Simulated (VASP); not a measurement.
# LaP (Fm-3m) in VASP: single point with PBEsol

Aim: the single point of LaP with PBEsol.

Program: VASP 6.6.1. These are calculated values, not measurements. Logs are shortened: lines on timing, memory, paths and dates and some standing lists are left out, and cuts for length are marked.

## (1) The cell of the first run

Symmetry: Fm-3m, No. 225, cubic system. The conventional cell has a = 6.002 Å, b = 6.002 Å, c = 6.002 Å, α = 90.00°, β = 90.00°, γ = 90.00°. Within 4.0 Å of La (site symmetry m-3m) lie 6 P at 3.00 Å. Within 4.0 Å of P (site symmetry m-3m) lie 6 La at 3.00 Å.

## (2) Single point, PBEsol (27.03 Å³/atom)

Contents of INCAR:

```
SYSTEM = LaP
PREC = Accurate ; ENCUT = 500
EDIFF = 1E-6 ; ISMEAR = 0
SIGMA = 0.05 ; LREAL = .False.
LASPH = .True. ; NELM = 200
ALGO = Normal ; ISIF = 2
LWAVE = .False. ; LCHARG = .False.
GGA = PS ; NBANDS = 15
GGA_COMPAT = .False. ; LMAXMIX = 6
```

Contents of KPOINTS:

```
regular mesh
0
Gamma
  10 10 10
  0 0 0
```

Contents of POSCAR:

```
LaP
1.0
    0.0000000000      3.0009826792      3.0009826792
    3.0009826792      0.0000000000      3.0009826792
    3.0009826792      3.0009826792      0.0000000000
La P
1 1
Direct
    0.0000000000      0.0000000000      0.0000000000
    0.5000000000      0.5000000000      0.5000000000
```

Potentials or basis: VASP PAW PBE potentials, release 64 (La, P).

Run with:

```sh
$ cat potpaw_PBE.64/La/POTCAR potpaw_PBE.64/P/POTCAR > POTCAR
$ mpirun -np 1 vasp_std > vasp.out
```

OUTCAR:

```text
SYSTEM = LaP
   PREC = Accurate
   ENCUT = 500
   EDIFF = 1E-6
   ISMEAR = 0
   LREAL = .False.
   LASPH = .True.
   NELM = 200
   ISIF = 2
   GGA = PS

 ion  position               nearest neighbor table
   1  0.000  0.000  0.000-   2 3.00   2 3.00   2 3.00   2 3.00   2 3.00   2 3.00
   2  0.500  0.500  0.500-   1 3.00   1 3.00   1 3.00   1 3.00   1 3.00   1 3.00

  LATTYP: Found a face centered cubic cell.
 ALAT       =     6.0019653584

  Lattice vectors:

 A1 = (   0.0000000000,   3.0009826792,   3.0009826792)
 A2 = (   3.0009826792,   0.0000000000,   3.0009826792)
 A3 = (   3.0009826792,   3.0009826792,   0.0000000000)

Analysis of symmetry for initial positions (statically):
=====================================================================
 Subroutine PRICEL returns:
 Original cell was already a primitive cell.

 Routine SETGRP: Setting up the symmetry group for a
 face centered cubic supercell.

 Subroutine GETGRP returns: Found 48 space group operations
 (whereof 48 operations were pure point group operations)
 out of a pool of 48 trial point group operations.

The static configuration has the point symmetry O_h .

Analysis of symmetry for dynamics (positions and initial velocities):
=====================================================================
 Subroutine PRICEL returns:
 Original cell was already a primitive cell.

 Routine SETGRP: Setting up the symmetry group for a
 face centered cubic supercell.

 Subroutine GETGRP returns: Found 48 space group operations
 (whereof 48 operations were pure point group operations)
 out of a pool of 48 trial point group operations.

The dynamic configuration has the point symmetry O_h .

 Subroutine INISYM returns: Found 48 space group operations
 (whereof 48 operations are pure point group operations),
 and found     1 'primitive' translations

----------------------------------------------------------------------------------------

                                     Primitive cell

  volume of cell :      54.0531

  direct lattice vectors                    reciprocal lattice vectors
     0.000000000  3.000982679  3.000982679    -0.166612091  0.166612091  0.166612091
     3.000982679  0.000000000  3.000982679     0.166612091 -0.166612091  0.166612091
     3.000982679  3.000982679  0.000000000     0.166612091  0.166612091 -0.166612091

  length of vectors
     4.244030405  4.244030405  4.244030405     0.288580607  0.288580607  0.288580607

  position of ions in fractional coordinates (direct lattice)
     0.000000000  0.000000000  0.000000000
     0.500000000  0.500000000  0.500000000

  ion indices of the primitive-cell ions
   primitive index   ion index
                 1           1
                 2           2

----------------------------------------------------------------------------------------

 KPOINTS: regular mesh

Automatic generation of k-mesh.
 Grid dimensions read from file:
 generate k-points for:   10   10   10

 Generating k-lattice:

  Cartesian coordinates                     Fractional coordinates (reciprocal lattice)
    -0.016661209  0.016661209  0.016661209     0.100000000  0.000000000  0.000000000
     0.016661209 -0.016661209  0.016661209     0.000000000  0.100000000  0.000000000
     0.016661209  0.016661209 -0.016661209     0.000000000  0.000000000  0.100000000

  Length of vectors
     0.028858061  0.028858061  0.028858061

  Shift w.r.t. Gamma in fractional coordinates (k-lattice)
     0.000000000  0.000000000  0.000000000

 Subroutine IBZKPT returns following result:
 ===========================================

 Found     47 irreducible k-points:

 Following reciprocal coordinates:
            Coordinates               Weight
  0.000000  0.000000  0.000000      1.000000
  0.100000  0.000000  0.000000      8.000000
  0.200000  0.000000  0.000000      8.000000
  0.300000  0.000000  0.000000      8.000000
  0.400000  0.000000  0.000000      8.000000
  0.500000  0.000000  0.000000      4.000000
[... 16 lines left out ...]
  0.300000  0.300000  0.000000      6.000000
  0.400000  0.300000  0.000000     24.000000
 [... further k-points ...]
   k-points           NKPTS =     47   k-points in BZ     NKDIM =     47   number of bands    NBANDS=     15
   number of dos      NEDOS =    301   number of ions     NIONS =      2
   total plane-waves  NPLWV =  32768
   dimension x,y,z NGX =    32 NGY =   32 NGZ =   32
   dimension x,y,z NGXF=    64 NGYF=   64 NGZF=   64
   ions per type =               1   1
   NGX,Y,Z   is equivalent  to a cutoff of  12.53, 12.53, 12.53 a.u.
   NGXF,Y,Z  is equivalent  to a cutoff of  25.07, 25.07, 25.07 a.u.
 SYSTEM =  LaP
   PREC   = accura    normal or accurate (medium, high low for compatibility)
   ISTART =      0    job   : 0-new  1-cont  2-samecut
   ICHARG =      2    charge: 1-file 2-atom 10-const
   ISPIN  =      1    spin polarized calculation?
   LNONCOLLINEAR =      F non collinear calculations
   LSORBIT =      F    spin-orbit coupling
   LASPH  =      T    aspherical Exc in radial PAW
   ENCUT  =  500.0 eV  36.75 Ry    6.06 a.u.   7.74  7.74  7.74*2*pi/ulx,y,z
   NELM   =    200;   NELMIN=  2; NELMDL= -5     # of ELM steps
   EDIFF  = 0.1E-05   stopping-criterion for ELM
   LREAL  =      F    real-space projection
   EDIFFG = 0.1E-04   stopping-criterion for IOM
   NSW    =      0    number of steps for IOM
   IBRION =     -1    ionic relax: 0-MD 1-quasi-New 2-CG
   NFREE  =      0    steps in history (QN), initial steepest desc. (CG)
   ISIF   =      2    stress and relaxation
   ISYM   =      2    0-nonsym 1-usesym 2-fastsym
   POTIM  = 0.5000    time-step for ionic-motion
   TEBEG  =    0.0;   TEEND  =   0.0 temperature during run
   PSTRESS=    0.0 pullay stress
   NELECT =      16.0000    total number of electrons
   NUPDOWN=      -1.0000    fix difference up-down
   EMIN   =  10.00;   EMAX   =-10.00  energy-range for DOS
   EFERMI =   0.00;   METHOD = LEGACY
   ISMEAR =     0;   SIGMA  =   0.05  broadening in eV -4-tet -1-fermi 0-gaus
   EFERMI_NEDOS =   21; number of points for ismear=-14 and -15
   IALGO  =     38    algorithm
   IMIX   =      4    mixing-type and parameters
     AMIX     =   0.40;   BMIX     =  1.00
     AMIX_MAG =   1.60;   BMIX_MAG =  1.00
  volume/ion in A,a.u.               =      27.03       182.38
  Fermi-wavevector in a.u.,A,eV,Ry     =   1.091042  2.061770 16.195993  1.190372
  Thomas-Fermi vector in A             =   2.227279
   LORBIT       =      0    0 simple, 1 ext, 2 COOP (PROOUT), +10 PAW based schemes
   GGA     = PS    functional components
   LHFCALC =     F    Hartree Fock is set to
   AEXX    =    0.0000 exact exchange contribution
   IVDW    =     0    specifies the selected vdW correction
   LEPSILON=     F    determine dielectric tensor
   LRPA    =     F    only Hartree local field effects (RPA)
 non-spin polarized calculation
 Gauss-broadening in eV      SIGMA  =   0.05
  energy-cutoff  :      500.00
  volume of cell :       54.05
 maximum number of plane-waves:      1390
   NGX = 15   NGY = 15   NGZ = 15

 number of electron      16.0000000 magnetization

 Free energy of the ion-electron system (eV)
  ---------------------------------------------------
  ext. energy  EPLUGINS =         0.00000000
  ---------------------------------------------------
  free energy    TOTEN  =       -14.22487847 eV

  energy without entropy =      -14.22441238  energy(sigma->0) =      -14.22464543

 E-fermi :   6.4301     XC(G=0):  -9.9000

 val. band max:        6.4211634124   @ k =   0.1000   0.1000   0.0000
 cond. band min:       6.5750456525   @ k =   0.0000   0.0000   0.0000
 fundamental gap:      0.1538822401
 Fermi energy:         6.4300817909

 k-point     1 :       0.0000    0.0000    0.0000
  band No.  band energies     occupation
      1     -25.2125      2.00000
      2      -8.7339      2.00000
      3      -8.7339      2.00000
      4      -8.7339      2.00000
      5      -2.7227      2.00000
      6       6.5750      0.00004
      7       6.5750      0.00004
      8       6.5750      0.00004
      9       8.1982      0.00000
     10       8.1982      0.00000
     11       8.1982      0.00000
     12       9.0879      0.00000
     13       9.0879      0.00000
     14       9.2161      0.00000
     15       9.8277      0.00000

 k-point     2 :       0.1000    0.0000    0.0000
  band No.  band energies     occupation
      1     -25.2075      2.00000
      2      -8.8142      2.00000
      3      -8.7392      2.00000
      4      -8.7392      2.00000
      5      -2.5807      2.00000
      6       6.0920      2.00000
      7       6.2653      2.00000
      8       6.2653      2.00000
      9       8.2162      0.00000
     10       8.3455      0.00000
     11       8.3455      0.00000
     12       9.3038      0.00000
     13       9.3038      0.00000
     14       9.3619      0.00000
     15       9.8291      0.00000

 k-point     3 :       0.2000    0.0000    0.0000
  band No.  band energies     occupation
      1     -25.1945      2.00000
      2      -9.0122      2.00000
      3      -8.7529      2.00000
      4      -8.7529      2.00000
      5      -2.2095      2.00000
      6       5.1567      2.00000
      7       5.6947      2.00000
      8       5.6947      2.00000
      9       8.2868      0.00000
     10       8.6991      0.00000
     11       8.6991      0.00000
     12       9.5405      0.00000
     13       9.5405      0.00000
     14       9.5795      0.00000
     15       9.8325      0.00000
[... 343 lines left out ...]
 k-point    23 :       0.3000    0.3000    0.0000
  band No.  band energies     occupation
      1     -25.1676      2.00000
      2      -9.1434      2.00000
      3      -8.8724      2.00000
      4      -8.8724      2.00000
      5      -2.0848      2.00000
      6       4.4971      2.00000
      7       6.2306      2.00000
      8       6.2306      2.00000
      9       6.7432      0.00000
     10       9.4202      0.00000
     11       9.4974      0.00000
     12       9.4974      0.00000
     13       9.5345      0.00000
     14       9.6884      0.00000
     15      10.0732      0.00000

 k-point    24 :       0.4000    0.3000    0.0000
  band No.  band energies     occupation
      1     -25.1574      2.00000
      2      -9.2130      2.00000
      3      -8.9145      2.00000
      4      -8.8937      2.00000
      5      -2.0679      2.00000
      6       4.7015      2.00000
      7       5.8285      2.00000
      8       6.0712      2.00000
      9       6.9743      0.00000
     10       9.4783      0.00000
     11       9.5207      0.00000
     12       9.5721      0.00000
     13       9.5794      0.00000
     14       9.7248      0.00000
     15       9.9240      0.00000

 [... further k-points ...]

------------------------ aborting loop because EDIFF is reached ----------------------------------------

  FORCE on cell =-STRESS in cart. coord.  units (eV):
  Direction    XX          YY          ZZ          XY          YZ          ZX
  --------------------------------------------------------------------------------------
  -------------------------------------------------------------------------------------
  Total       -0.3252693     -0.3252693     -0.3252693      0.0000000      0.0000000      0.0000000
  in kB       -9.6412453     -9.6412453     -9.6412453      0.0000000      0.0000000      0.0000000
  external PRESSURE =      -9.6412453 kB  Pullay stress =       0.0000000 kB

 VOLUME and BASIS-vectors are now :
 -----------------------------------------------------------------------------
  energy-cutoff  :      500.00
  volume of cell :       54.05
      direct lattice vectors                 reciprocal lattice vectors
     0.000000000  3.000982679  3.000982679    -0.166612091  0.166612091  0.166612091
     3.000982679  0.000000000  3.000982679     0.166612091 -0.166612091  0.166612091
     3.000982679  3.000982679  0.000000000     0.166612091  0.166612091 -0.166612091

 POSITION                                       TOTAL-FORCE (eV/Angst)
 -----------------------------------------------------------------------------------
      0.00000      0.00000      0.00000        -0.000000     -0.000000     -0.000000
      3.00098      3.00098      3.00098         0.000000      0.000000      0.000000
 -----------------------------------------------------------------------------------
    total drift:                                0.000000     -0.000000     -0.000000

  FREE ENERGIE OF THE ION-ELECTRON SYSTEM (eV)
  ---------------------------------------------------
  free  energy   TOTEN  =       -14.2248784686 eV

  energy  without entropy=      -14.2244123829  energy(sigma->0) =      -14.22464543
```

It took 27 s on 1 thread of Intel Xeon 8481C, shared host; peak memory 0.21 GiB.

Results:

| Property | Result |
| --- | --- |
| Free energy | -14.2249 eV |
| Pressure | -1.0 GPa |
| Band gap on the k mesh | zero (bands 8 and 9 overlap by 0.21 eV) |

Caveat: semilocal functionals underestimate gaps, and a narrow one can read as zero; the PAW data sets were made with another functional, which shifts forces and pressure a little; spin-orbit coupling is left out, which moves the levels of the heavy elements.

The gap in the log of VASP goes by the Fermi energy; the results here count the filled bands.